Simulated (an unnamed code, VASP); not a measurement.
# Cross-check of ZrS2 between VASP and the unnamed code, part 2 of 3

One calculation is typed for both programs; each brings its own data sets and cutoff. How far apart do they land? The cell is taken from a series of VASP runs on this material, whose earlier steps may have relaxed, scaled or displaced it; both programs get it as it stands.

VASP 6.6.1 and the unnamed code.

So far. Step 2 (VASP: band structure, HSE06): The k-mesh is coarse for exact exchange; levels may shift by about 0.1 eV on a finer one.

## Step 3: unnamed code: band structure, HSE06

Level of this step: the unnamed code beside VASP: Kohn-Sham DFT, plane waves, HSE06 (unnamed code).

The unnamed code runs on its default PAW (the set named soft_2) files.

The same cell, functional, mesh and smearing now go to the unnamed code, which takes its cutoff from its data sets.

The input, input.yaml:

```yaml
crystal:
  lattice:
    - [3.6614999931, 0.0, 0.0]
    - [-1.8307499965, 3.17095201, 0.0]
    - [0.0, 0.0, 5.827]
  atoms:
    - { symbol: Zr, position: [0.0, 0.0, 0.0] }
    - { symbol: S, position: [0.3333333333, 0.6666666667, 0.23790997] }
    - { symbol: S, position: [0.6666666667, 0.3333333333, 0.76209003] }
hamiltonian:
  xc: { exchange: pbe, correlation: pbe, exx: { coeff: 0.25, omega: 0.2 } }
  pseudopotentials: { kind: paw }
kpoints:
  mp_grid: { grid: [5, 5, 3] }
  band_path:
    path:
      - [0.0, 0.0, 0.0]
      - [0.11111, 0.0, 0.0]
      - [0.44444, 0.0, 0.0]
      - [0.38889, 0.22222, 0.0]
      - [0.18519, 0.18519, 0.0]
      - [0.0, 0.0, 0.11111]
      - [0.0, 0.0, 0.5]
      - [0.44444, 0.0, 0.5]
      - [0.5, 0.0, 0.5]
      - [0.38889, 0.22222, 0.5]
      - [0.18519, 0.18519, 0.5]
      - [0.5, 0.0, 0.38889]
      - [0.33333, 0.33333, 0.0]
      - [0.33333, 0.33333, 0.5]
    npoints: 1
scf:
  occupations: { method: gaussian, width: 0.03 }
  n_extra_bands: 7
output:
  forces: true
  stress: true
  eigenvalues: true
```

The run is started by

```console
dft run input.yaml --threads 4 --pin off --max-ram 9216MiB --backend cpu --events-out ev --progress --plain --runs-dir out
```

Numbers of over 12 decimals in the logs are rounded to 6 here.

What it wrote:

```text
Warning: output.stress: scf.convergence.dr2_threshold = 1e-7 eV (the SCF's general default) is looser than the 3e-10 eV advised for a printed stress (1e-10 eV for each atom of the cell: 3). What an SCF threshold leaves in a stress goes as its square root, and in the free energy as the threshold itself, and one threshold admits the most on a small cell: [figures from the program's tests cut] Set scf.convergence.dr2_threshold to 3e-10 eV or tighter. The threshold is an SCF's pass mark: one that does not reach it within its budget of iterations ends unconverged, or closes short of it on a stop that the run arms, and scf.convergence.dr2_threshold's page says what that costs each kind of run
Warning: output.stress: scf.exx.energy_threshold = 1e-6 eV is looser than the 3e-8 eV advised for a stress under a hybrid functional (1e-8 eV for each atom of the cell: 3). Every SCF of the exchange loop can meet its threshold on dr2 while the loop round them stops early: no threshold on dr2 bounds what that leaves in the stress. Set scf.exx.energy_threshold to 3e-8 eV or tighter. The threshold is the loop's pass mark: a loop that does not reach it within its budget of cycles ends unconverged, and scf.exx.energy_threshold's page has the law
scf.n_extra_bands = 7 over 12 filled bands (N_el = 24.0): the run solves 19 bands
Engine: dft, aarch64-unknown-linux-gnu
Pseudopotentials: kind: paw
Pseudopotential: Zr, paw, valence charge 12, recommended cutoff 420 eV (normal), Zr.paw
Pseudopotential: S, paw, valence charge 6, recommended cutoff 420 eV (normal), S.paw
Functional definition: unnamed
  parameter a_1 = 0.25
  parameter omega_1 = 0.2/angstrom
  exchange = pbe_x + (-a_1)*pbe_x_sr(omega_1) + a_1*exact_x_sr(omega_1)
  correlation = pbe_c
Crystal: 3 atoms, lattice volume = 67.654 Å³
Basis set: ecut = 420 eV, 1327 PW (Γ), exchange–correlation on 50×50×80 points (8 copies of the dense FFT grid, shifted against one another)
Bands: 19, of which v1, the nominal top of the filled ones, is band 12 counted from 1 (11 counted from 0)
Symmetry: 12 space group operations
Space group: P-3m1 (ITA 164), of the structure as read, at distance tolerance 4.1e-5 Å
k-points: 12 of 75
Non-local potential: Zr, projectors of the file, l = 0: 3, l = 1: 2, l = 2: 2, l = 3: 2
Non-local potential: S, projectors of the file, l = 0: 2, l = 1: 2, l = 2: 2
PAW form: soft (Blöchl's): semilocal exchange-correlation on the pseudo side does not see the compensation charge
PAW frozen core: Zr, regenerated for the run's functional, and the local potential with it (the file was generated under x = pbe(κ = 0.804, μ = 0.219515), c = pbe(β = 0.066725))
PAW frozen core: S, regenerated for the run's functional, and the local potential with it (the file was generated under x = pbe(κ = 0.804, μ = 0.219515), c = pbe(β = 0.066725))
PAW one-centre angular grid: Zr, 590 points (default); XC on 64 Gauss nodes
PAW one-centre angular grid: S, 110 points (default); XC on 64 Gauss nodes
Initial density: superposition of atomic densities (neutral atoms: chi_scale 0, normalization atom), corrected by the library's trained network
Initial wavefunctions: pseudopotential atomic-orbital guess
Functional: x = pbe(κ = 0.804, μ = 0.219515), c = pbe(β = 0.066725), warm-up for x = pbe(κ = 0.804, μ = 0.219515) + 0.25 (exact − pbe) at short range (hse, ω = 0.2 Å⁻¹), c = pbe(β = 0.066725)
SCF iter   1: F=—  HF=-5992.533294 eV  |F-HF|=—  |Δ(HF+E_count)|=         —  Δρ=1.59e-3  dr2=2.23e-3  ethr=1.77e-3  ⟨swp⟩=10.7  Hψ=1076  notcnv=0
preconditioner: auto → none  [insulator: Δε(μ)=1.144 eV  Ē_g=9.634 eV  σ=0.030 eV  W_gap=1.00  n_scr=22 (ndim 8)  ℏωp=18.1 eV  f_vac=0.020  D(μ)=0.00/eV (n_scr^D=0)]
SCF iter   2: F=—  HF=-5992.532741 eV  |F-HF|=—  |Δ(HF+E_count)|=   5.54e-4  Δρ=7.27e-4  dr2=7.89e-4  ethr=9.30e-6  ⟨swp⟩=4.2  Hψ=654  notcnv=0  defer=2
SCF iter   3: F=—  HF=-5992.532741 eV  |F-HF|=—  |Δ(HF+E_count)|=   5.13e-7  Δρ=4.81e-4  dr2=2.30e-4  ethr=3.29e-6  ⟨swp⟩=3.0  Hψ=430  notcnv=0
SCF iter   4: F=-5992.532846 eV  HF=-5992.532799 eV  |F-HF|=4.77e-5  |Δ(HF+E_count)|=   5.76e-5  Δρ=2.34e-4  dr2=2.70e-5  ethr=9.58e-7  ⟨swp⟩=2.0  Hψ=380  notcnv=0
SCF 1 stopped early in 4 iterations: F = -5992.532846 eV  dr2 = 2.70e-5
  greatest PAW one-centre occupation: 0.995 electrons in one spin orbital (limit 2), on the Zr atom at site 0 (counted from 0), in its partial waves of l = 0
Initial density: handed on by an earlier stage of this run
Initial wavefunctions: those handed on with the density
Functional: x = pbe(κ = 0.804, μ = 0.219515) + 0.25 (exact − pbe) at short range (hse, ω = 0.2 Å⁻¹), c = pbe(β = 0.066725)
Exchange kernel: α = 0.2500, screened, ω = 0.2000 Å⁻¹, Wigner–Seitz truncation, v(0) = 1122.4551 eV·Å³, q-mesh 5×5×3, nearest image of the exchange supercell L = 17.48 Å, pair-density grid 15×15×25, without the augmentation charges, whose exchange is taken in its separable form by FFT convolution over the k-point mesh (sized by the pseudopotential files, 24×24×40 at the most), smooth part of the exact exchange by density-matrix convolution
Frozen-core exchange: fock
SCF iter   1: F=—  HF=-5996.268550 eV  |F-HF|=—  |Δ(HF+E_count)|=         —  Δρ=8.70e-3  dr2=1.41e-1  ethr=1.13e-6  ⟨swp⟩=9.0  Hψ=1235  notcnv=0
preconditioner: auto → none  [insulator: Δε(μ)=2.152 eV  Ē_g=11.327 eV  σ=0.030 eV  W_gap=1.00  n_scr=22 (ndim 8)  ℏωp=18.1 eV  f_vac=0.020  D(μ)=0.00/eV (n_scr^D=0)]
SCF iter   2: F=—  HF=-5996.250008 eV  |F-HF|=—  |Δ(HF+E_count)|=   1.85e-2  Δρ=6.29e-3  dr2=9.17e-2  ethr=1.13e-6  ⟨swp⟩=5.0  Hψ=990  notcnv=0
SCF iter   3: F=—  HF=-5996.230998 eV  |F-HF|=—  |Δ(HF+E_count)|=   1.90e-2  Δρ=1.73e-3  dr2=3.25e-3  ethr=1.13e-6  ⟨swp⟩=5.0  Hψ=885  notcnv=0
SCF iter   4: F=—  HF=-5996.240781 eV  |F-HF|=—  |Δ(HF+E_count)|=   9.78e-3  Δρ=1.24e-3  dr2=1.29e-3  ethr=1.13e-6  ⟨swp⟩=4.0  Hψ=616  notcnv=0
SCF iter   5: F=—  HF=-5996.240430 eV  |F-HF|=—  |Δ(HF+E_count)|=   3.51e-4  Δρ=3.55e-4  dr2=6.05e-5  ethr=1.13e-6  ⟨swp⟩=3.0  Hψ=503  notcnv=0
SCF iter   6: F=—  HF=-5996.240585 eV  |F-HF|=—  |Δ(HF+E_count)|=   1.55e-4  Δρ=1.36e-4  dr2=1.13e-5  ethr=1.65e-7  ⟨swp⟩=3.5  Hψ=515  notcnv=0
iter 7 solved again at ethr=3.99e-10 eV; its pass at ethr=4.15e-8 eV (dr2=9.57e-8 eV) is discarded
SCF iter   7: F=-5996.240582 eV  HF=-5996.240582 eV  |F-HF|=6.93e-8  |Δ(HF+E_count)|=   2.98e-6  Δρ=1.17e-5  dr2=1.42e-6  ethr=3.99e-10  ⟨swp⟩=4.2  Hψ=1074  notcnv=0  defer=4
SCF 2 stopped early in 7 iterations: F = -5996.240582 eV  dr2 = 1.42e-6
  Residual-converged pass: ⟨swp⟩=3.0  Hψ=469  notcnv=0  max |occ|·‖R‖ = 6.4e-6 eV (tolerance 6.7e-6 eV)  dr2=1.42e-6  dr2_onsite=1.53e-9  max |Δocc| = 0.0e0
  greatest PAW one-centre occupation: 0.993 electrons in one spin orbital (limit 2), on the Zr atom at site 0 (counted from 0), in its partial waves of l = 0
hybrid outer 1: dexx = +1.153e-2 eV, tail = 9.50e-6 eV
Exchange kernel: α = 0.2500, screened, ω = 0.2000 Å⁻¹, Wigner–Seitz truncation, v(0) = 1122.4551 eV·Å³, q-mesh 5×5×3, nearest image of the exchange supercell L = 17.48 Å, pair-density grid 15×15×25, without the augmentation charges, whose exchange is taken in its separable form by FFT convolution over the k-point mesh (sized by the pseudopotential files, 24×24×40 at the most), smooth part of the exact exchange by density-matrix convolution
Frozen-core exchange: fock
SCF iter   1: F=—  HF=-5996.240493 eV  |F-HF|=—  |Δ(HF+E_count)|=         —  Δρ=3.26e-5  dr2=5.13e-7  ethr=1.98e-7  ⟨swp⟩=4.6  Hψ=548  notcnv=0
preconditioner: auto → none  [insulator: Δε(μ)=1.978 eV  Ē_g=11.194 eV  σ=0.030 eV  W_gap=1.00  n_scr=22 (ndim 8)  ℏωp=18.1 eV  f_vac=0.021  D(μ)=0.00/eV (n_scr^D=0)]
SCF iter   2: F=—  HF=-5996.240493 eV  |F-HF|=—  |Δ(HF+E_count)|=   6.18e-8  Δρ=1.38e-5  dr2=7.09e-8  ethr=1.61e-9  ⟨swp⟩=3.0  Hψ=468  notcnv=0
SCF iter   3: F=—  HF=-5996.240493 eV  |F-HF|=—  |Δ(HF+E_count)|=   1.45e-7  Δρ=3.36e-6  dr2=7.74e-9  ethr=1.99e-10  ⟨swp⟩=3.8  Hψ=505  notcnv=0  defer=2
SCF iter   4: F=-5996.240493 eV  HF=-5996.240493 eV  |F-HF|=1.30e-10  |Δ(HF+E_count)|=   1.41e-9  Δρ=4.90e-7  dr2=4.41e-10  ethr=2.39e-11  ⟨swp⟩=3.2  Hψ=497  notcnv=0  defer=1
SCF 3 converged in 4 iterations: F = -5996.240493 eV  dr2 = 4.41e-10
  Residual-converged pass: ⟨swp⟩=3.3  Hψ=520  notcnv=0  max |occ|·‖R‖ = 5.2e-7 eV (tolerance 5.4e-7 eV)  dr2=4.61e-10  dr2_onsite=4.02e-12  max |Δocc| = 0.0e0
hybrid outer 2: dexx = +1.944e-7 eV, tail = 3.58e-9 eV, Δε = 9.72e-4 eV (about 1.88e-5 eV left of the loop's levels), ΔF = 3.22e-3 eV/Å (tail 3.00e-4)
NSCF: frozen V_eff on 14 k-points
hybrid SCF converged: 2 outer / 11 inner (+4 warm-up), last move |dexx| = 1.94e-7 eV, tail = 3.58e-9 eV
Stability not checked: this state was not tested for a lower state beside it, because the functional holds exact exchange (a hybrid, or Hartree-Fock), whose exchange loop this test does not read (fock_operator; see scf.lower_state_search)
Free energy (F): -5996.240493 eV
Frozen-core exchange: fock
Harris-Foulkes:  -5996.240493 eV  (|F-HF|=1.30e-10)
Internal energy: -5996.240493 eV  (E = F + TS)
E sigma→0 (E₀):  -5996.240493 eV
Fermi energy:    7.605125 eV
--- Per-component energies (eV) ---
  E_band       = -203.791373
  E_kinetic    = 548.435364
  E_local      = -1327.634975  (includes V_loc(G=0)·N_el)
  E_nonlocal   = 133.003749
  E_hartree    = 467.680323
  E_xc         = -286.897134
  E_vxc        = -294.205799  (∫ρ·V_xc dr)
  E_exx        = -54.702133  (= α·E_x^exact, valence–valence)
  E_paw        = -4173.207762  (= ΣΔE_a)
  E_vpaw       = -89.346798  (= ΣTr[D̂ρ^β])
  E_aug_tail   = 0.000025  (compensation charges beyond the density's cutoff)
  E_ewald      = -1302.336973
  E_core_change = -0.580976  (= ΣΔE_core)
  E_smearing   = -0.000000  (= −TS)
  E_closure    = 0.000001  (closes the sum)
  Σ components = -5996.240493   (vs F -5996.240493, Δ=0.00e0)
--- Forces (eV/Å), atoms counted from 1 ---
  atom   1  Zr    -0.00000000    -0.00000000     0.00000000
  atom   2  S      0.00000000     0.00000000     0.57393936
  atom   3  S     -0.00000000    -0.00000000    -0.57393936
  max |Σ_I F_I| component: 9.25e-18 eV/Å
--- Stress (GPa, compression-positive) ---
        3.773081       0.000000       0.000000
        0.000000       3.773081      -0.000000
        0.000000      -0.000000       5.272244
  P = ⅓ Tr σ = 4.2728 GPa (42.728 kbar)
--- Band table (eV; the first three rows and the last of 12) ---
  k-point 0: bands = [... 8 lower, 3.1850, 6.4383, 6.4383, 6.6165, 9.0454, 9.0454, 10.2195, 12.8707, ... 3 higher]
  k-point 1: bands = [... 8 lower, 3.2133, 5.2933, 6.3392, 6.3392, 9.0155, 9.0155, 10.5088, 13.1795, ... 3 higher]
  k-point 2: bands = [... 8 lower, 3.4438, 4.4250, 5.6224, 6.4863, 9.0974, 10.0721, 10.6030, 12.3722, ... 3 higher]
  k-point 11: bands = [... 8 lower, 3.7403, 4.0686, 4.4750, 5.1503, 9.3950, 10.8201, 10.9330, 12.7508, ... 3 higher]
```

It took 46 s on 4 threads of Arm Neoverse V1, shared host; peak memory 1.1 GiB; 2.9 min of CPU time.

In the SCF lines HF is the Harris–Foulkes energy and dr2 the Hartree energy of the density residual, in eV; the loop may stop once dr2 is under the threshold and the program's other checks hold. Hψ counts applications of the Hamiltonian.

## Step 4: Differences

Known differences besides the potentials themselves: exact exchange at q = 0 is treated differently, which shows on coarse meshes; VASP keeps PBE cores, the unnamed code makes them for the functional; the cutoff is 420 eV in the unnamed code and 350 eV in VASP; VASP takes a coarser grid for exact exchange (PRECFOCK = Fast). Total energies have different zeros and are not compared.

The two programs side by side:

| quantity | unnamed code | VASP | difference |
| --- | --- | --- | --- |
| gap over the path points (eV) | 1.836 | 1.832 | +0.003 |

Forces (eV/Å; atoms numbered as in POSCAR):

| atom | unnamed code x, y, z | VASP x, y, z |
| --- | --- | --- |
| Zr1 | 0.000, 0.000, 0.000 | 0.000, 0.000, 0.000 |
| S2 | 0.000, 0.000, 0.574 | 0.000, 0.000, 0.581 |
| S3 | 0.000, 0.000, -0.574 | 0.000, 0.000, -0.581 |

Levels at points of the path, from each program's valence-band top (eV; 4 filled, then empty):

| k (reciprocal lattice) | unnamed code | VASP |
| --- | --- | --- |
| 0.000 0.000 0.000 | -3.47 -0.22 -0.22 -0.04 2.39 2.39 3.56 | -3.47 -0.21 -0.21 -0.04 2.39 2.39 3.56 |
| 0.111 0.000 0.000 | -3.38 -1.05 -0.57 0.00 2.50 2.82 3.68 | -3.37 -1.04 -0.57 0.00 2.50 2.83 3.68 |
| 0.444 0.000 0.000 | -3.00 -2.81 -1.89 -1.55 2.03 4.29 4.58 | -2.99 -2.81 -1.89 -1.55 2.03 4.30 4.59 |
| 0.389 0.222 0.000 | -3.12 -2.47 -2.45 -1.71 2.92 4.22 4.24 | -3.12 -2.48 -2.46 -1.71 2.92 4.23 4.25 |
| 0.185 0.185 0.000 | -3.62 -2.76 -2.10 -0.76 2.85 3.55 4.58 | -3.62 -2.75 -2.10 -0.76 2.85 3.55 4.58 |
| 0.000 0.000 0.111 | -3.47 -0.25 -0.24 -0.24 2.38 2.38 3.63 | -3.46 -0.24 -0.23 -0.23 2.38 2.38 3.62 |
| 0.000 0.000 0.500 | -3.44 -1.92 -0.35 -0.35 2.35 2.35 3.90 | -3.43 -1.91 -0.35 -0.35 2.35 2.35 3.89 |
| 0.444 0.000 0.500 | -3.14 -2.46 -1.31 -0.95 1.86 4.29 4.55 | -3.14 -2.47 -1.31 -0.96 1.86 4.29 4.56 |
| 0.500 0.000 0.500 | -3.15 -2.55 -1.30 -0.92 1.84 4.30 4.59 | -3.15 -2.55 -1.29 -0.93 1.83 4.31 4.59 |
| 0.389 0.222 0.500 | -3.00 -2.61 -2.11 -1.54 2.83 4.08 4.24 | -2.99 -2.61 -2.12 -1.54 2.83 4.09 4.25 |

The forces differ by 3.5 meV/Å r.m.s., which is 1.3 % of the r.m.s. force of 0.27 eV/Å (both taken over all components). Among the levels compared at these points, filled levels agree within 10 meV and empty ones within 10 meV.

## Step 5: VASP: band structure, r2SCAN-EpsX with an exact-exchange share of 0.102

Levels along a path test the potential and the projectors away from the mesh points.

The run reads the wave functions of an earlier VASP run, which isn't shown here.

The input, INCAR:

```
SYSTEM = ZrS2
PREC = Accurate
ENCUT = 350
EDIFF = 1E-06
NELM = 100
ISMEAR = 0
SIGMA = 0.03
LREAL = .FALSE.
ALGO = Normal
LHFCALC = .TRUE.
AEXX = 0.102
METAGGA = R2SCAN
LASPH = .TRUE.
NBANDS = 18
PRECFOCK = Fast
HFRCUT = -1
LORBIT = 11
LWAVE = .FALSE.
LCHARG = .FALSE.
KPAR = 4
```

The input, POSCAR:

```
ZrS2
1.0
    3.6614999931      0.0000000000      0.0000000000
   -1.8307499965      3.1709520100      0.0000000000
    0.0000000000      0.0000000000      5.8270000000
Zr S
1 2
Direct
    0.0000000000      0.0000000000      0.0000000000
    0.3333333333      0.6666666667      0.2379099700
    0.6666666667      0.3333333333      0.7620900300
```

The input, KPOINTS:

```
Automatic mesh
0
Gamma
5 5 3
0 0 0
```

The input, KPOINTS_OPT:

```
Line mode
10
Line-mode
Reciprocal
  0.00000000   0.00000000   0.00000000 GAMMA
  0.50000000   0.00000000   0.00000000 M

  0.50000000   0.00000000   0.00000000 M
  0.33333333   0.33333333   0.00000000 K

  0.33333333   0.33333333   0.00000000 K
  0.00000000   0.00000000   0.00000000 GAMMA

  0.00000000   0.00000000   0.00000000 GAMMA
  0.00000000   0.00000000   0.50000000 A

  0.00000000   0.00000000   0.50000000 A
  0.50000000   0.00000000   0.50000000 L

  0.50000000   0.00000000   0.50000000 L
  0.33333333   0.33333333   0.50000000 H

  0.33333333   0.33333333   0.50000000 H
  0.00000000   0.00000000   0.50000000 A

  0.50000000   0.00000000   0.50000000 L
  0.50000000   0.00000000   0.00000000 M

  0.33333333   0.33333333   0.00000000 K
  0.33333333   0.33333333   0.50000000 H
```

PAW data sets: Zr_sv and S (PBE family, release 64).

The run is started by

```console
mpirun -np 4 vasp_std
```

What it wrote:

```text
[banner, memory and clock lines left out]
running    4 mpi-ranks, on    1 nodes
[...]
|                                                                             |
|               ----> ADVICE to this user running VASP <----                  |
|                                                                             |
|     You enforced a specific xc type in the INCAR file but a different       |
|     [... a line on the potential file left out ...]
|     I HOPE YOU KNOW WHAT YOU ARE DOING!                                     |
|                                                                             |

 LDA part: xc-table for (None), standard interpolation
 found WAVECAR, reading the header
 POSCAR, INCAR and KPOINTS ok, starting setup
[...]
HFRCUT set to (new)   10.659957
 reading WAVECAR
 the WAVECAR file was read successfully
 initial charge from wavefunction
 entering main loop
       N       E                     dE             d eps       ncg     rms          rms(c)
[...]
DAV:  10    -0.442790610157E+02   -0.11495E-05   -0.77847E-07   260   0.912E-03    0.438E-02
DAV:  11    -0.442790613913E+02   -0.37552E-06   -0.29355E-07   246   0.544E-03
   1 F= -.44279061E+02 E0= -.44279061E+02  d E =-.117646E-10
 Start KPOINTS_OPT (optional k-point list driver)
k-point batch [1-12\90]
       N       E                     dE             ncg
DAV:   1    -0.101007860437E+04   -0.56265E+04      440
DAV:   2    -0.293539271498E+04   -0.19253E+04      540
DAV:   3    -0.306524907931E+04   -0.12986E+03      704
DAV:   4    -0.306892942163E+04   -0.36803E+01      610
DAV:   5    -0.306901712554E+04   -0.87704E-01      680
DAV:   6    -0.306901874402E+04   -0.16185E-02      640
DAV:   7    -0.306901877935E+04   -0.35330E-04      712
DAV:   8    -0.306901878009E+04   -0.73605E-06      528
[...]
k-point batch [85-90\90]
       N       E                     dE             ncg
DAV:   1     0.343163965269E+04   -0.48963E+04      224
DAV:   2     0.253400082465E+04   -0.89764E+03      262
DAV:   3     0.247737995065E+04   -0.56621E+02      350
DAV:   4     0.247552562693E+04   -0.18543E+01      278
DAV:   5     0.247546478521E+04   -0.60842E-01      320
DAV:   6     0.247546295834E+04   -0.18269E-02      288
DAV:   7     0.247546292314E+04   -0.35197E-04      328
DAV:   8     0.247546292235E+04   -0.79399E-06      232
```

(Continued in part 3 of 3.)

[Lines on the potential files, build, host, timing and source positions are cut from VASP's logs without a mark.]

[Logs are printed without paths, hosts, clocks, repeated set-up lines and the standing remarks that a program may print on its own settings, such as how far it seeks lower states.]

[Hosts, paths, dates, database ids (printed as entryN), source tags and the programs' standing remarks are cut or masked in the printed files.]
